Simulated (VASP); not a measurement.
# YbH4N2 (I4_1/amd) in VASP: single point with r2SCAN

Aim: the single point of YbH4N2 with r2SCAN.

All numbers are computed with VASP 6.6.1; they aren't measurements. Logs are shortened: lines on timing, memory, paths and dates and some standing lists are left out, and cuts for length are marked.

## (1) The cell of the first run

Symmetry: I4_1/amd, No. 141, tetragonal system. The conventional cell has a = 5.268 Å, b = 5.268 Å, c = 10.558 Å, α = 90.00°, β = 90.00°, γ = 90.00°. Yb (site symmetry -4m2) has 6 N at 2.62 to 2.63 Å and 12 H at 2.83 to 3.35 Å within 3.5 Å. N (site symmetry 2mm) has 2 H at 1.04 Å within 1.4 Å. Within 1.4 Å of H (site symmetry m) lie 1 N at 1.04 Å.

## (2) Single point, r2SCAN

POSCAR

```
YbH4N2
1.0
    0.0000000000      5.2684830000      0.0000000000
    5.2684830000      0.0000000000      0.0000000000
    2.6342420000      2.6342420000     -5.2790990000
Yb N H
2 4 8
Direct
    0.0000000000      0.0000000000      0.0000000000
    0.7500000000      0.2500000000      0.5000000000
    0.2481000000      0.2481000000      0.5038000000
    0.9981000000      0.4981000000      0.0038000000
    0.5019000000      0.0019000000      0.9962000000
    0.7519000000      0.7519000000      0.4962000000
    0.3079000000      0.4648900000      0.3842000000
    0.2148900000      0.5579000000      0.8842000000
    0.3079000000      0.1509100000      0.3842000000
    0.9009100000      0.5579000000      0.8842000000
    0.4421000000      0.0990900000      0.1158000000
    0.5351100000      0.6921000000      0.6158000000
    0.4421000000      0.7851100000      0.1158000000
    0.8490900000      0.6921000000      0.6158000000
```

INCAR.step1

```
SYSTEM = YbH4N2
PREC     = Accurate       ! precision mode
ENCUT    = 520            ! plane-wave cutoff, eV
ISMEAR   = -1             ! smearing method
SIGMA    = 0.1            ! smearing width, eV
LREAL    = .False.        ! projectors in reciprocal space
LASPH    = .True.         ! aspherical terms in the spheres
NELM     = 80             ! most SCF steps
NBANDS   = 51             ! bands
GGA      = PE             ! functional
ALGO     = Normal         ! electronic algorithm
EDIFF    = 1E-4           ! SCF threshold, eV
LWAVE    = .True.         ! write WAVECAR
LCHARG   = .False.        ! write CHGCAR
```

INCAR.step2

```
SYSTEM = YbH4N2
PREC     = Accurate       ! precision mode
ENCUT    = 520            ! plane-wave cutoff, eV
EDIFF    = 1E-6           ! SCF threshold, eV
ISMEAR   = -1             ! smearing method
SIGMA    = 0.1            ! smearing width, eV
LREAL    = .False.        ! projectors in reciprocal space
LASPH    = .True.         ! aspherical terms in the spheres
NELM     = 80             ! most SCF steps
ALGO     = Normal         ! electronic algorithm
ISIF     = 2              ! what is computed and relaxed
LWAVE    = .False.        ! write WAVECAR
LCHARG   = .False.        ! write CHGCAR
METAGGA  = R2SCAN         ! meta-GGA
LMIXTAU  = .True.       
NBANDS   = 51             ! bands
ISTART   = 1
```

KPOINTS

```
regular mesh
0
Gamma
  4 4 4
  0 0 0
```

Potentials or basis: VASP PAW PBE potentials, release 64 (Yb, N, H).

Command:

```sh
$ cat potpaw_PBE.64/Yb/POTCAR potpaw_PBE.64/N/POTCAR potpaw_PBE.64/H/POTCAR > POTCAR
$ cp INCAR.step1 INCAR
$ mpirun -np 1 vasp_std > vasp.out
$ cp INCAR.step2 INCAR
$ mpirun -np 1 vasp_std > vasp.out
```

OUTCAR:

```text
SYSTEM = YbH4N2
   PREC = Accurate
   ENCUT = 520
   EDIFF = 1E-6
   ISMEAR = -1
   LREAL = .False.
   LASPH = .True.
   NELM = 80
   ISIF = 2
   METAGGA = R2SCAN
   ISTART = 1

 ion  position               nearest neighbor table
   1  0.000  0.000  0.000-   3 2.62   6 2.62   5 2.63   4 2.63   4 2.63   5 2.63   2 3.73   2 3.73
                             2 3.73   2 3.73
   2  0.750  0.250  0.500-   4 2.62   5 2.62   6 2.63   3 2.63   6 2.63   3 2.63   1 3.73   1 3.73
                             1 3.73   1 3.73
   3  0.248  0.248  0.504-   7 1.04   9 1.04   1 2.62   2 2.63   2 2.63
   4  0.998  0.498  0.004-   8 1.04  10 1.04   2 2.62   1 2.63   1 2.63
   5  0.502  0.002  0.996-  13 1.04  11 1.04   2 2.62   1 2.63   1 2.63
   6  0.752  0.752  0.496-  12 1.04  14 1.04   1 2.62   2 2.63   2 2.63
   7  0.308  0.465  0.384-   3 1.04
   8  0.215  0.558  0.884-   4 1.04
   9  0.308  0.151  0.384-   3 1.04
  10  0.901  0.558  0.884-   4 1.04
  11  0.442  0.099  0.116-   5 1.04
  12  0.535  0.692  0.616-   6 1.04
  13  0.442  0.785  0.116-   5 1.04
  14  0.849  0.692  0.616-   6 1.04

  LATTYP: Found a body centered tetragonal cell.
 ALAT       =     5.2684830000
 C/A-ratio  =     2.0040300026

  Lattice vectors:

 A1 = (  -2.6342420000,   2.6342410000,   5.2790990000)
 A2 = (   2.6342410000,  -2.6342420000,   5.2790990000)
 A3 = (   2.6342420000,   2.6342420000,  -5.2790990000)

Analysis of symmetry for initial positions (statically):
=====================================================================
 Subroutine PRICEL returns:
 Original cell was already a primitive cell.

 Routine SETGRP: Setting up the symmetry group for a
 body centered tetragonal supercell.

 Subroutine GETGRP returns: Found 16 space group operations
 (whereof  8 operations were pure point group operations)
 out of a pool of 16 trial point group operations.

The static configuration has the point symmetry D_2d.
 The point group associated with its full space group is D_4h.

Analysis of symmetry for dynamics (positions and initial velocities):
=====================================================================
 Subroutine PRICEL returns:
 Original cell was already a primitive cell.

 Routine SETGRP: Setting up the symmetry group for a
 body centered tetragonal supercell.
[... 127 lines left out ...]
   TEBEG  =    0.0;   TEEND  =   0.0 temperature during run
   PSTRESS=    0.0 pullay stress
   NELECT =      76.0000    total number of electrons
   NUPDOWN=      -1.0000    fix difference up-down
   EMIN   =  10.00;   EMAX   =-10.00  energy-range for DOS
   EFERMI =   0.00;   METHOD = LEGACY
   ISMEAR =    -1;   SIGMA  =   0.10  broadening in eV -4-tet -1-fermi 0-gaus
   EFERMI_NEDOS =   21; number of points for ismear=-14 and -15
   IALGO  =     38    algorithm
   IMIX   =      4    mixing-type and parameters
     AMIX     =   0.40;   BMIX     =  1.00
     AMIX_MAG =   1.60;   BMIX_MAG =  1.00
  volume/ion in A,a.u.               =      10.47        70.63
  Fermi-wavevector in a.u.,A,eV,Ry     =   1.315333  2.485619 23.539451  1.730101
  Thomas-Fermi vector in A             =   2.445523
   LORBIT       =      0    0 simple, 1 ext, 2 COOP (PROOUT), +10 PAW based schemes
   METAGGA = R2SCAN    functional components
   LHFCALC =     F    Hartree Fock is set to
   AEXX    =    0.0000 exact exchange contribution
   IVDW    =     0    specifies the selected vdW correction
   LEPSILON=     F    determine dielectric tensor
   LRPA    =     F    only Hartree local field effects (RPA)
 non-spin polarized calculation
  energy-cutoff  :      520.00
  volume of cell :      146.53
 maximum number of plane-waves:      3968
   NGX = 19   NGY = 19   NGZ = 25

 number of electron      76.0000013 magnetization

 Free energy of the ion-electron system (eV)
  ---------------------------------------------------
  ext. energy  EPLUGINS =         0.00000000
  ---------------------------------------------------
  free energy    TOTEN  =      -144.00067607 eV

  energy without entropy =     -143.83216651  energy(sigma->0) =     -143.91642129

 E-fermi :   3.0439     XC(G=0):  -9.5714

 val. band max:        2.9587386101   @ k =   0.2500   0.0000   0.0000
 cond. band min:       3.3448623832   @ k =  -0.2500   0.2500   0.0000
 fundamental gap:      0.3861237731
 Fermi energy:         3.0438679097

 k-point     1 :       0.0000    0.0000    0.0000
  band No.  band energies     occupation
      1     -50.6986      2.00000
      2     -50.6878      2.00000
      3     -22.5955      2.00000
      4     -22.5456      2.00000
      5     -22.5455      2.00000
      6     -22.4849      2.00000
[... 678 lines left out ...]
     49       8.3098      0.00000
     50       8.3103      0.00000
 [bands above 50 left out]

------------------------ aborting loop because EDIFF is reached ----------------------------------------

  FORCE on cell =-STRESS in cart. coord.  units (eV):
  Direction    XX          YY          ZZ          XY          YZ          ZX
  --------------------------------------------------------------------------------------
  -------------------------------------------------------------------------------------
  Total       -5.0598349     -5.0598349     -6.3400890     -0.0000000      0.0000006      0.0000006
  in kB      -55.3243039    -55.3243039    -69.3226197     -0.0000000      0.0000066      0.0000066
  external PRESSURE =     -59.9904092 kB  Pullay stress =       0.0000000 kB

 VOLUME and BASIS-vectors are now :
 -----------------------------------------------------------------------------
  energy-cutoff  :      520.00
  volume of cell :      146.53
      direct lattice vectors                 reciprocal lattice vectors
     0.000000000  5.268483000  0.000000000     0.000000000  0.189807958  0.094713150
     5.268483000  0.000000000  0.000000000     0.189807958  0.000000000  0.094713150
     2.634242000  2.634242000 -5.279099000     0.000000000  0.000000000 -0.189426264

 POSITION                                       TOTAL-FORCE (eV/Angst)
 -----------------------------------------------------------------------------------
      0.00000      0.00000      0.00000         0.000000     -0.000000     -0.000000
      2.63424      5.26848     -2.63955         0.000000     -0.000000     -0.000000
      2.63424      2.63424     -2.65961         0.000000      0.000000     -0.243669
      2.63424      5.26848     -0.02006         0.000000      0.000000     -0.243669
      2.63424      5.26848     -5.25904        -0.000000     -0.000000      0.243669
      5.26848      5.26848     -2.61949        -0.000000     -0.000000      0.243669
      3.46134      2.63424     -2.02823        -0.507856      0.000000     -0.373452
      5.26848      3.46134     -4.66778         0.000000     -0.507856     -0.373452
      1.80714      2.63424     -2.02823         0.507856      0.000000     -0.373452
      5.26848      7.07563     -4.66778         0.000000      0.507856     -0.373452
      0.82710      2.63424     -0.61132        -0.507856     -0.000000      0.373452
      5.26848      4.44138     -3.25087        -0.000000      0.507856      0.373452
      4.44138      2.63424     -0.61132         0.507856     -0.000000      0.373452
      5.26848      6.09558     -3.25087        -0.000000     -0.507856      0.373452
 -----------------------------------------------------------------------------------
    total drift:                               -0.000000      0.000000      0.000000

  FREE ENERGIE OF THE ION-ELECTRON SYSTEM (eV)
  ---------------------------------------------------
  free  energy   TOTEN  =      -144.0006760705 eV

  energy  without entropy=     -143.8321665094  energy(sigma->0) =     -143.91642129
```

OUTCAR.step1:

```text
SYSTEM = YbH4N2
   PREC = Accurate
   ENCUT = 520
   ISMEAR = -1
   LREAL = .False.
   LASPH = .True.
[... 948 lines left out ...]
      5.26848      4.44138     -3.25087        -0.000000      0.355618      0.277772
      4.44138      2.63424     -0.61132         0.355618     -0.000000      0.277772
      5.26848      6.09558     -3.25087        -0.000000     -0.355618      0.277772
 -----------------------------------------------------------------------------------
    total drift:                               -0.000000      0.000000     -0.000000

  FREE ENERGIE OF THE ION-ELECTRON SYSTEM (eV)
  ---------------------------------------------------
  free  energy   TOTEN  =       -75.0826423179 eV

  energy  without entropy=      -74.9095339371  energy(sigma->0) =      -74.99608813
```

Run time: 36 min. Hardware: 1 thread of Intel Xeon 8259CL, shared host; peak memory 0.36 GiB.

Results:

- Free energy: -144.0007 eV
- Pressure: -6.0 GPa
- Largest force: 0.630 eV/Å
- Band gap on the k mesh: zero (bands 38 and 39 overlap by 0.03 eV)

Forces on the atoms (eV/Å):
```
Yb   0.000  0.000  0.000
Yb   0.000  0.000  0.000
N    0.000  0.000 -0.244
N    0.000  0.000 -0.244
N    0.000  0.000  0.244
N    0.000  0.000  0.244
H   -0.508  0.000 -0.373
H    0.000 -0.508 -0.373
H    0.508  0.000 -0.373
H    0.000  0.508 -0.373
H   -0.508  0.000  0.373
H    0.000  0.508  0.373
H    0.508  0.000  0.373
H    0.000 -0.508  0.373
```

Levels at points of the mesh, in eV from the Fermi level:
| k point | band 35 | band 36 | band 37 | band 38 | band 39 | band 40 | band 41 | band 42 |
| --- | --- | --- | --- | --- | --- | --- | --- | --- |
| (0.00, 0.00, 0.00) | -0.41 | -0.41 | -0.41 | -0.41 | -0.38 | 1.27 | 2.35 | 2.35 |
| (0.50, 0.00, 0.00) | -0.45 | -0.44 | -0.41 | -0.38 | 1.12 | 1.53 | 1.92 | 2.14 |
| (0.50, 0.50, 0.00) | -0.46 | -0.46 | -0.45 | -0.45 | 2.08 | 2.08 | 2.31 | 2.31 |
| (0.00, 0.00, 0.50) | -0.42 | -0.42 | -0.34 | -0.34 | 0.68 | 0.68 | 0.87 | 0.87 |

Caveat: the cell stands under tension; the PAW data sets were made with another functional, which shifts forces and pressure a little; spin-orbit coupling is left out, which moves the levels of the heavy elements. With open d or f shells a metallic result of r2SCAN can be an artefact of self-interaction; +U or a hybrid may open a gap.

The gap in the log of VASP goes by the Fermi energy; the results here count the filled bands.